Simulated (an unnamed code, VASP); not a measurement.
# Cross-check of HfS3 between VASP and the unnamed code

Wanted: the spread between two codes on one cell, functional and k mesh. The cell is taken from a series of VASP runs on this material, whose earlier steps may have relaxed, scaled or displaced it; both programs get it as it stands.

Main program and level: unnamed code; plane waves, with VASP 6.6.1 beside it; band structure at PBE, band structure at r2SCAN and band structure at r2SCAN, spin-orbit coupling.

## (1) The structure

The structure is monoclinic, space group P2_1/m (No. 11). The conventional cell has a = 5.134 Å, b = 3.599 Å, c = 9.169 Å, α = 90.00°, β = 97.56°, γ = 90.00°. Hf has 8 S at 2.56 to 2.71 Å nearest. Nearest to S lie 1 S at 2.07 Å and 2 Hf at 2.57 Å. Nearest to S lie 4 Hf at 2.56 to 2.71 Å. Nearest to S lie 1 S at 2.07 Å and 2 Hf at 2.57 Å. Farther neighbours and most contacts between anions are not listed.

## (2) VASP: band structure, PBE

The same path points are solved in both programs, so levels can be compared one by one.

Lines of VASP's logs that name or quote its potential files are left out.

INCAR reads:

```
SYSTEM = HfS3
PREC = Accurate
ENCUT = 350
EDIFF = 1E-06
NELM = 100
ISMEAR = 0
SIGMA = 0.03
LREAL = .FALSE.
ALGO = Normal
GGA = PE
NBANDS = 48
LASPH = .TRUE.
LORBIT = 11
LWAVE = .FALSE.
LCHARG = .FALSE.
KPAR = 8
```

POSCAR reads:

```
HfS3
1.0
    5.1340115123      0.0000000000      0.0000000000
    0.0000000000      3.5988844500      0.0000000000
   -1.2058819440      0.0000000000      9.0894540011
Hf S
2 6
Direct
    0.7150253671      0.2500000000      0.3522013354
    0.2849746329      0.7500000000      0.6477986646
    0.4741911717      0.7500000000      0.1847290075
    0.5258088283      0.2500000000      0.8152709925
    0.7624604612      0.7500000000      0.5531895672
    0.2375395388      0.2500000000      0.4468104328
    0.1215191393      0.2500000000      0.8141795028
    0.8784808607      0.7500000000      0.1858204972
```

KPOINTS reads:

```
Automatic mesh
0
Gamma
4 6 4
0 0 0
```

KPOINTS_OPT reads:

```
Line mode
8
Line-mode
Reciprocal
  0.00000000   0.00000000   0.00000000 GAMMA
  0.00000000   0.00000000   0.50000000 Y

  0.00000000   0.00000000   0.50000000 Y
 -0.47133282   0.00000000   0.61070714 H

 -0.47133282   0.00000000   0.61070714 H
 -0.50000000   0.00000000   0.50000000 C

 -0.50000000   0.00000000   0.50000000 C
 -0.50000000   0.50000000   0.50000000 E

 -0.50000000   0.50000000   0.50000000 E
 -0.52866718   0.50000000   0.38929286 M1

 -0.52866718   0.50000000   0.38929286 M1
 -0.50000000   0.50000000   0.00000000 A

 -0.50000000   0.50000000   0.00000000 A
 -0.50000000   0.00000000   0.00000000 X

 -0.50000000   0.00000000   0.00000000 X
 -0.52866718   0.00000000   0.38929286 H1

 -0.47133282   0.50000000   0.61070714 M
  0.00000000   0.50000000   0.50000000 D

  0.00000000   0.50000000   0.50000000 D
  0.00000000   0.50000000   0.00000000 Z

  0.00000000   0.00000000   0.50000000 Y
  0.00000000   0.50000000   0.50000000 D
```

PAW data sets: Hf_pv and S (PBE family, release 64).

On the command line:

```
> mpirun -np 8 vasp_std
```

Numbers of over 12 decimals in the logs are rounded to 6 here.

Log:

```text
[banner, memory and clock lines left out]
running    8 mpi-ranks, on    1 nodes
 distrk:  each k-point on    1 cores,    8 groups
 distr:  one band on    1 cores,    1 groups

 POSCAR found type information on POSCAR HfS
 POSCAR found :  2 types and       8 ions
|                                                                             |
|           W    W    AA    RRRRR   N    N  II  N    N   GGGG   !!!           |
|           W    W   A  A   R    R  NN   N  II  NN   N  G    G  !!!           |
|           W    W  A    A  R    R  N N  N  II  N N  N  G       !!!           |
|           W WW W  AAAAAA  RRRRR   N  N N  II  N  N N  G  GGG   !            |
|           WW  WW  A    A  R   R   N   NN  II  N   NN  G    G                |
|           W    W  A    A  R    R  N    N  II  N    N   GGGG   !!!           |
|                                                                             |
|     For optimal performance we recommend to set                             |
|       NCORE = 2 up to number-of-cores-per-socket                            |
|     NCORE specifies how many cores store one orbital (NPAR=cpu/NCORE).      |
|     This setting can greatly improve the performance of VASP for DFT.       |
|     The default, NCORE=1 might be grossly inefficient on modern             |
|     multi-core architectures or massively parallel machines. Do your        |
|     Unfortunately you need to use the default for GW and RPA                |
|     calculations (for HF NCORE is supported but not extensively tested      |
|     yet).                                                                   |
|                                                                             |

 LDA part: xc-table for (Slater+PW92), standard interpolation
 POSCAR, INCAR and KPOINTS ok, starting setup
 FFT: planning ... GRIDC
 FFT: planning ... GRID_SOFT
 FFT: planning ... GRID
 WAVECAR not read
 entering main loop
       N       E                     dE             d eps       ncg     rms          rms(c)
DAV:   1     0.236862020529E+03    0.23686E+03   -0.21262E+04  4016   0.774E+02
DAV:   2    -0.396287232726E+02   -0.27649E+03   -0.26300E+03  4848   0.212E+02
DAV:   3    -0.568164199881E+02   -0.17188E+02   -0.17019E+02  4896   0.474E+01
DAV:   4    -0.571163582637E+02   -0.29994E+00   -0.29961E+00  4888   0.737E+00
DAV:   5    -0.571230021296E+02   -0.66439E-02   -0.66433E-02  4960   0.104E+00    0.689E+01
DAV:   6    -0.543210954506E+02    0.28019E+01   -0.40161E+00  4392   0.759E+00    0.471E+01
DAV:   7    -0.542626697215E+02    0.58426E-01   -0.24485E+00  4832   0.650E+00    0.462E+00
DAV:   8    -0.541319577917E+02    0.13071E+00   -0.66939E-01  4384   0.329E+00    0.259E+00
DAV:   9    -0.541306238395E+02    0.13340E-02   -0.70311E-02  4728   0.915E-01    0.107E+00
DAV:  11    -0.541299233329E+02    0.77117E-04   -0.13744E-03  4656   0.140E-01    0.756E-02
DAV:  12    -0.541299172927E+02    0.60403E-05   -0.13912E-04  4576   0.478E-02    0.102E-01
DAV:  13    -0.541299238700E+02   -0.65773E-05   -0.16880E-05  4856   0.139E-02    0.607E-02
DAV:  14    -0.541299310963E+02   -0.72263E-05   -0.12741E-05  4392   0.151E-02    0.521E-02
DAV:  15    -0.541299298421E+02    0.12542E-05   -0.20565E-06  4048   0.550E-03    0.170E-02
DAV:  16    -0.541299298345E+02    0.75247E-08   -0.44791E-07  2768   0.258E-03
   1 F= -.54129930E+02 E0= -.54129930E+02  d E =-.649508E-25
 Start KPOINTS_OPT (optional k-point list driver)
k-point batch [1-40\88]
       N       E                     dE             ncg
DAV:   1    -0.370173192397E+04   -0.36871E+05     4080
DAV:   2    -0.145456375120E+05   -0.10844E+05     4848
DAV:   3    -0.152211200820E+05   -0.67548E+03     4808
DAV:   4    -0.152335430823E+05   -0.12423E+02     4840
DAV:   5    -0.152338428230E+05   -0.29974E+00     4936
DAV:   6    -0.152338528920E+05   -0.10069E-01     4984
DAV:   7    -0.152338532618E+05   -0.36988E-03     4952
DAV:   8    -0.152338532780E+05   -0.16171E-04     4608
DAV:   9    -0.152338532787E+05   -0.65017E-06     3224
[...]
k-point batch [81-88\88]
       N       E                     dE             ncg
DAV:   1     0.383881220027E+05   -0.71787E+04      816
DAV:   2     0.362344444558E+05   -0.21537E+04      960
DAV:   3     0.361020506679E+05   -0.13239E+03      976
DAV:   4     0.360996372545E+05   -0.24134E+01     1008
DAV:   5     0.360995869973E+05   -0.50257E-01      976
DAV:   6     0.360995853684E+05   -0.16289E-02     1024
DAV:   7     0.360995853046E+05   -0.63759E-04      984
DAV:   8     0.360995853018E+05   -0.28004E-05      960
DAV:   9     0.360995853017E+05   -0.10561E-06      640
```

OUTCAR, selected parts (step 2):

```text
ion  position               nearest neighbor table
   1  0.715  0.250  0.352-   5 2.56   5 2.56   8 2.57   8 2.57   3 2.57   3 2.57   6 2.71   6 2.71

  LATTYP: Found a simple monoclinic cell.
 ALAT       =     5.1340115123
 B/A-ratio  =     0.7009887768
 C/A-ratio  =     1.7859516263
 COS(beta)  =    -0.1315159004

 Subroutine GETGRP returns: Found  4 space group operations
 (whereof  2 operations were pure point group operations)

The static configuration has the point symmetry S_2 .
 The point group associated with its full space group is C_2h.

 Found     40 irreducible k-points:

   k-points           NKPTS =     40   k-points in BZ     NKDIM =     40   number of bands    NBANDS=     48

   dimension x,y,z NGX =    32 NGY =   24 NGZ =   56
   dimension x,y,z NGXF=    64 NGYF=   48 NGZF=  112

   ENCUT  =  350.0 eV  25.72 Ry    5.07 a.u.   7.83  5.49 13.99*2*pi/ulx,y,z

   NELECT =      56.0000    total number of electrons

 k-points in reciprocal lattice and weights: Automatic mesh
   0.00000000  0.00000000  0.00000000       0.010
   0.25000000  0.00000000  0.00000000       0.021
   0.50000000  0.00000000  0.00000000       0.010
   0.00000000  0.16666667  0.00000000       0.021
   0.25000000  0.16666667  0.00000000       0.042
   0.50000000  0.16666667  0.00000000       0.021
   0.00000000  0.33333333  0.00000000       0.021
   0.25000000  0.33333333  0.00000000       0.042
   0.50000000  0.33333333  0.00000000       0.021
[...]
0.25000000  0.50000000  0.50000000       0.021
   0.50000000  0.50000000  0.50000000       0.010

 average (electrostatic) potential at core
       1 -38.2764       2 -38.2764       3 -87.5146       4 -87.5146       5 -86.6552
       6 -86.6552       7 -87.5088       8 -87.5088

 E-fermi :   4.0633

 k-point     1 :       0.0000    0.0000    0.0000
  band No.  band energies     occupation
    ...
     24       3.3179      2.00000
     25       3.4194      2.00000
     26       3.4588      2.00000
     27       3.6752      2.00000
     28       3.8525      2.00000
     29       5.0782      0.00000
     30       5.7605      0.00000
     31       7.6149      0.00000
     32       7.7433      0.00000
     33       7.9215      0.00000
    ...

 k-point     2 :       0.2500    0.0000    0.0000
  band No.  band energies     occupation
    ...
     24       2.7213      2.00000
     25       3.4641      2.00000
     26       3.4896      2.00000
     27       3.6525      2.00000
     28       3.8092      2.00000
     29       5.3398      0.00000
     30       5.7884      0.00000
     31       6.6335      0.00000
     32       7.0164      0.00000
     33       7.2735      0.00000
    ...

 k-point     3 :       0.5000    0.0000    0.0000
  band No.  band energies     occupation
    ...
     24       2.1065      2.00000
     25       3.2709      2.00000
     26       3.6030      2.00000
     27       3.6086      2.00000
     28       3.6332      2.00000
     29       5.3927      0.00000
     30       5.5467      0.00000
     31       5.7488      0.00000
     32       5.8032      0.00000
     33       6.9960      0.00000
    ...

  Total        2.3837116      2.6225188      4.2487279      0.0000000      0.0000000     -0.0124731
  in kB       22.7405916     25.0188100     40.5328334      0.0000000      0.0000000     -0.1189936
  external PRESSURE =      29.4307450 kB  Pullay stress =       0.0000000 kB

  energy-cutoff  :      350.00
  volume of cell :      167.94
      direct lattice vectors                 reciprocal lattice vectors
     5.134011512  0.000000000  0.000000000     0.194779462  0.000000000  0.025841050
     0.000000000  3.598884450  0.000000000     0.000000000  0.277863881  0.000000000
    -1.205881944  0.000000000  9.089454001     0.000000000  0.000000000  0.110017609

 POSITION                                       TOTAL-FORCE (eV/Angst)
 -----------------------------------------------------------------------------------
      3.24624      0.89972      3.20132        -0.000423     -0.000000      0.051464
      0.68189      2.69916      5.88814         0.000423     -0.000000     -0.051464
      2.21174      2.69916      1.67909        -0.228877      0.000000     -0.297550
      1.71639      0.89972      7.41037         0.228877     -0.000000      0.297550
      3.24740      2.69916      5.02819         0.001163     -0.000000      0.154064
      0.68073      0.89972      4.06126        -0.001163     -0.000000     -0.154064
     -0.35792      0.89972      7.40045        -0.241174     -0.000000      0.319359
      4.28605      2.69916      1.68901         0.241174     -0.000000     -0.319359
 -----------------------------------------------------------------------------------
    total drift:                               -0.000000      0.000000      0.000000

  FREE ENERGIE OF THE ION-ELECTRON SYSTEM (eV)
  ---------------------------------------------------
  free  energy   TOTEN  =       -54.1299298345 eV

  energy  without entropy=      -54.1299298345  energy(sigma->0) =      -54.12992983

 total charge
# of ion       s       p       d       tot
------------------------------------------
    1        0.284   6.473   1.552   8.309
    2        0.284   6.473   1.552   8.309
    3        1.366   2.337   0.000   3.703
    4        1.366   2.337   0.000   3.703
    5        1.324   2.462   0.000   3.786
    6        1.324   2.462   0.000   3.786
    7        1.366   2.337   0.000   3.704
    8        1.366   2.337   0.000   3.704
--------------------------------------------------
tot          8.680  27.221   3.104  39.005

[... 3 further parts left out ...]
```

Harder data sets than Hf_pv exist (the GW ones), and pressures, volumes and forces can shift noticeably with them.

## (3) the unnamed code: band structure, PBE

The unnamed code runs on its default PAW (the set named soft_2) files.

The same cell, functional, mesh and smearing now go to the unnamed code, which takes its cutoff from its data sets.

input.yaml reads:

```yaml
crystal:
  lattice:
    - [5.1340115123, 0.0, 0.0]
    - [0.0, 3.59888445, 0.0]
    - [-1.205881944, 0.0, 9.0894540011]
  atoms:
    - { symbol: Hf, position: [0.7150253671, 0.25, 0.3522013354] }
    - { symbol: Hf, position: [0.2849746329, 0.75, 0.6477986646] }
    - { symbol: S, position: [0.4741911717, 0.75, 0.1847290075] }
    - { symbol: S, position: [0.5258088283, 0.25, 0.8152709925] }
    - { symbol: S, position: [0.7624604612, 0.75, 0.5531895672] }
    - { symbol: S, position: [0.2375395388, 0.25, 0.4468104328] }
    - { symbol: S, position: [0.1215191393, 0.25, 0.8141795028] }
    - { symbol: S, position: [0.8784808607, 0.75, 0.1858204972] }
hamiltonian:
  xc: pbe
  pseudopotentials: { kind: paw }
kpoints:
  mp_grid: { grid: [4, 6, 4] }
  band_path:
    path:
      - [0.0, 0.0, 0.0]
      - [0.0, 0.0, 0.21429]
      - [0.0, 0.0, 0.42857]
      - [0.0, 0.0, 0.5]
      - [-0.06733, 0.0, 0.51582]
      - [-0.26933, 0.0, 0.56326]
      - [-0.47133, 0.0, 0.61071]
      - [-0.47952, 0.0, 0.57908]
      - [-0.49181, 0.0, 0.53163]
      - [-0.5, 0.0, 0.5]
      - [-0.5, 0.21429, 0.5]
      - [-0.5, 0.42857, 0.5]
      - [-0.5041, 0.5, 0.48418]
      - [-0.51638, 0.5, 0.43674]
      - [-0.52867, 0.5, 0.38929]
      - [-0.52048, 0.5, 0.27807]
      - [-0.50819, 0.5, 0.11123]
      - [-0.5, 0.5, 0.0]
      - [-0.5, 0.28571, 0.0]
      - [-0.5, 0.07143, 0.0]
      - [-0.5041, 0.0, 0.05561]
      - [-0.51638, 0.0, 0.22245]
      - [-0.52867, 0.0, 0.38929]
      - [-0.33667, 0.5, 0.57908]
      - [-0.13467, 0.5, 0.53163]
      - [0.0, 0.5, 0.5]
      - [0.0, 0.5, 0.28571]
      - [0.0, 0.5, 0.07143]
      - [0.0, 0.07143, 0.5]
      - [0.0, 0.28571, 0.5]
      - [0.0, 0.5, 0.5]
    npoints: 1
scf:
  occupations: { method: gaussian, width: 0.03 }
  n_extra_bands: 10
output:
  forces: true
  stress: true
  eigenvalues: true
```

On the command line:

```
> dft run input.yaml --threads 4 --pin off --max-ram 9216MiB --backend cpu --events-out ev --progress --plain --runs-dir out
```

Log:

```text
scf.n_extra_bands = 10 over 44 filled bands (N_el = 88.0): the run solves 54 bands
Engine: dft, aarch64-unknown-linux-gnu
Pseudopotentials: kind: paw
Pseudopotential: Hf, paw, valence charge 26, recommended cutoff 420 eV (normal), Hf.paw
Pseudopotential: S, paw, valence charge 6, recommended cutoff 420 eV (normal), S.paw
Functional definition: PBE
  parameter kappa = 0.804
  parameter beta = 0.066725
  exchange = pbe_x(kappa = kappa, mu = beta*pi^2/3)
  correlation = pbe_c(beta = beta)
Crystal: 8 atoms, lattice volume = 167.943 Å³
Basis set: ecut = 420 eV, 3297 PW (Γ), exchange–correlation on 72×50×128 points (8 copies of the dense FFT grid, shifted against one another)
Bands: 54, of which v1, the nominal top of the filled ones, is band 44 counted from 1 (43 counted from 0)
Symmetry: 4 space group operations
Space group: P21/m (ITA 11), of the structure as read, at distance tolerance 5.5e-5 Å
k-points: 40 of 96
Non-local potential: Hf, projectors of the file, l = 0: 3, l = 1: 2, l = 2: 2, l = 3: 3
Non-local potential: S, projectors of the file, l = 0: 2, l = 1: 2, l = 2: 2
PAW form: soft (Blöchl's): semilocal exchange-correlation on the pseudo side does not see the compensation charge
PAW one-centre angular grid: Hf, 590 points (default); XC on 64 Gauss nodes
PAW one-centre angular grid: S, 110 points (default); XC on 64 Gauss nodes
Initial density: superposition of atomic densities (neutral atoms: chi_scale 0, normalization atom), corrected by the library's trained network
Initial wavefunctions: pseudopotential atomic-orbital guess
Functional: x = pbe(κ = 0.804, μ = 0.219515), c = pbe(β = 0.066725)
SCF iter   1: F=—  HF=-36864.510495 eV  |F-HF|=—  |Δ(HF+E_count)|=         —  Δρ=3.66e-3  dr2=3.91e-2  ethr=1.77e-3  ⟨swp⟩=6.1  Hψ=8537  notcnv=0  defer=2
preconditioner: auto → Resta (q_TF=auto, 2.450 Å⁻¹)  ε∞=5.3  [insulator: Δε(μ)=1.147 eV  Ē_g=11.672 eV  σ=0.030 eV  W_gap=1.00  n_scr=40 (ndim 8)  ℏωp=24.3 eV  f_vac=0.086  D(μ)=0.00/eV (n_scr^D=0)  ε∞_Penn≈5.3]
SCF iter   2: F=—  HF=-36864.506458 eV  |F-HF|=—  |Δ(HF+E_count)|=   4.04e-3  Δρ=1.95e-3  dr2=8.08e-3  ethr=4.45e-5  ⟨swp⟩=2.1  Hψ=3712  notcnv=0  defer=142
SCF iter   3: F=—  HF=-36864.508233 eV  |F-HF|=—  |Δ(HF+E_count)|=   1.78e-3  Δρ=4.75e-4  dr2=5.77e-4  ethr=9.18e-6  ⟨swp⟩=2.0  Hψ=2916  notcnv=0  defer=142
SCF iter   4: F=—  HF=-36864.508441 eV  |F-HF|=—  |Δ(HF+E_count)|=   2.07e-4  Δρ=1.48e-4  dr2=5.31e-5  ethr=6.56e-7  ⟨swp⟩=2.0  Hψ=3470  notcnv=0  defer=142
SCF iter   5: F=—  HF=-36864.508426 eV  |F-HF|=—  |Δ(HF+E_count)|=   1.48e-5  Δρ=9.10e-5  dr2=2.19e-5  ethr=6.03e-8  ⟨swp⟩=2.0  Hψ=3778  notcnv=0  defer=142
SCF iter   6: F=—  HF=-36864.508425 eV  |F-HF|=—  |Δ(HF+E_count)|=   7.44e-7  Δρ=3.70e-5  dr2=3.81e-6  ethr=2.49e-8  ⟨swp⟩=2.0  Hψ=3344  notcnv=0  defer=142
SCF iter   7: F=—  HF=-36864.508429 eV  |F-HF|=—  |Δ(HF+E_count)|=   3.89e-6  Δρ=1.07e-5  dr2=4.75e-7  ethr=4.33e-9  ⟨swp⟩=2.0  Hψ=3305  notcnv=0  defer=142
SCF iter   8: F=-36864.508429 eV  HF=-36864.508429 eV  |F-HF|=2.00e-8  |Δ(HF+E_count)|=   4.53e-7  Δρ=3.14e-6  dr2=3.12e-8  ethr=1.14e-10  ⟨swp⟩=10.2  Hψ=9502  notcnv=0
SCF 1 converged in 8 iterations: F = -36864.508429 eV  dr2 = 3.12e-8
  greatest PAW one-centre occupation: 0.998 electrons in one spin orbital (limit 2), on the Hf atom at site 1 (counted from 0), in its partial waves of l = 0
NSCF: frozen V_eff on 31 k-points
SCF converged after 8 iterations
Free energy (F): -36864.508429 eV
Harris-Foulkes:  -36864.508429 eV  (|F-HF|=2.00e-8)
Internal energy: -36864.508429 eV  (E = F + TS)
E sigma→0 (E₀):  -36864.508429 eV
Fermi energy:    9.304501 eV
--- Per-component energies (eV) ---
  E_band       = -401.706709
  E_kinetic    = 1489.061360
  E_local      = -18560.169897  (includes V_loc(G=0)·N_el)
  E_nonlocal   = -2316.175147
  E_hartree    = 8611.556090
  E_xc         = -1184.415378
  E_vxc        = -1059.429589  (∫ρ·V_xc dr)
  E_paw        = -17454.880106  (= ΣΔE_a)
  E_vpaw       = 2821.886126  (= ΣTr[D̂ρ^β])
  E_aug_tail   = 0.000007  (compensation charges beyond the density's cutoff)
  E_ewald      = -7449.485360
  E_smearing   = -0.000000  (= −TS)
  E_closure    = 0.000000  (closes the sum)
  Σ components = -36864.508429   (vs F -36864.508429, Δ=0.00e0)
--- Forces (eV/Å), atoms counted from 1 ---
  atom   1  Hf    -0.00031021     0.00000000     0.05947086
  atom   2  Hf     0.00031021    -0.00000000    -0.05947086
  atom   3  S     -0.38997709    -0.00000000    -0.34323720
  atom   4  S      0.38997709     0.00000000     0.34323720
  atom   5  S      0.00156302     0.00000000     0.18796027
  atom   6  S     -0.00156302    -0.00000000    -0.18796027
  atom   7  S     -0.40230169    -0.00000000     0.36282379
  atom   8  S      0.40230169     0.00000000    -0.36282379
  max |Σ_I F_I| component: 5.55e-17 eV/Å
--- Stress (GPa, compression-positive) ---
        3.198605      -0.000000      -0.008994
       -0.000000       3.169850       0.000000
       -0.008994       0.000000       4.632658
  P = ⅓ Tr σ = 3.6670 GPa (36.670 kbar)
--- Band table (eV; the first three rows and the last of 40) ---
  k-point 0: bands = [... 40 lower, 8.3086, 8.3435, 8.5615, 8.7407, 9.9580, 10.6386, 12.4964, 12.6220, ... 6 higher]
  k-point 1: bands = [... 40 lower, 8.3399, 8.3721, 8.5428, 8.7241, 9.9056, 10.6899, 12.4847, 12.6283, ... 6 higher]
  k-point 2: bands = [... 40 lower, 8.3354, 8.3931, 8.5242, 8.7143, 9.8683, 10.7260, 12.4741, 12.6346, ... 6 higher]
  k-point 39: bands = [... 40 lower, 7.2519, 7.2519, 7.6663, 7.6663, 10.5271, 10.5271, 12.4266, 12.4266, ... 6 higher]
```

The job ended after 10 s (4 threads of Arm Neoverse V1, shared host; peak memory 0.67 GiB; 39 s of CPU time).

(Continued in part 2 of 3.)

[Lines on the potential files, build, host, timing and source positions are cut from VASP's logs without a mark.]

[Logs are printed without paths, hosts, clocks, repeated set-up lines and the standing remarks that a program may print on its own settings, such as how far it seeks lower states.]

[Hosts, paths, dates, database ids (printed as entryN), source tags and the programs' standing remarks are cut or masked in the printed files.]
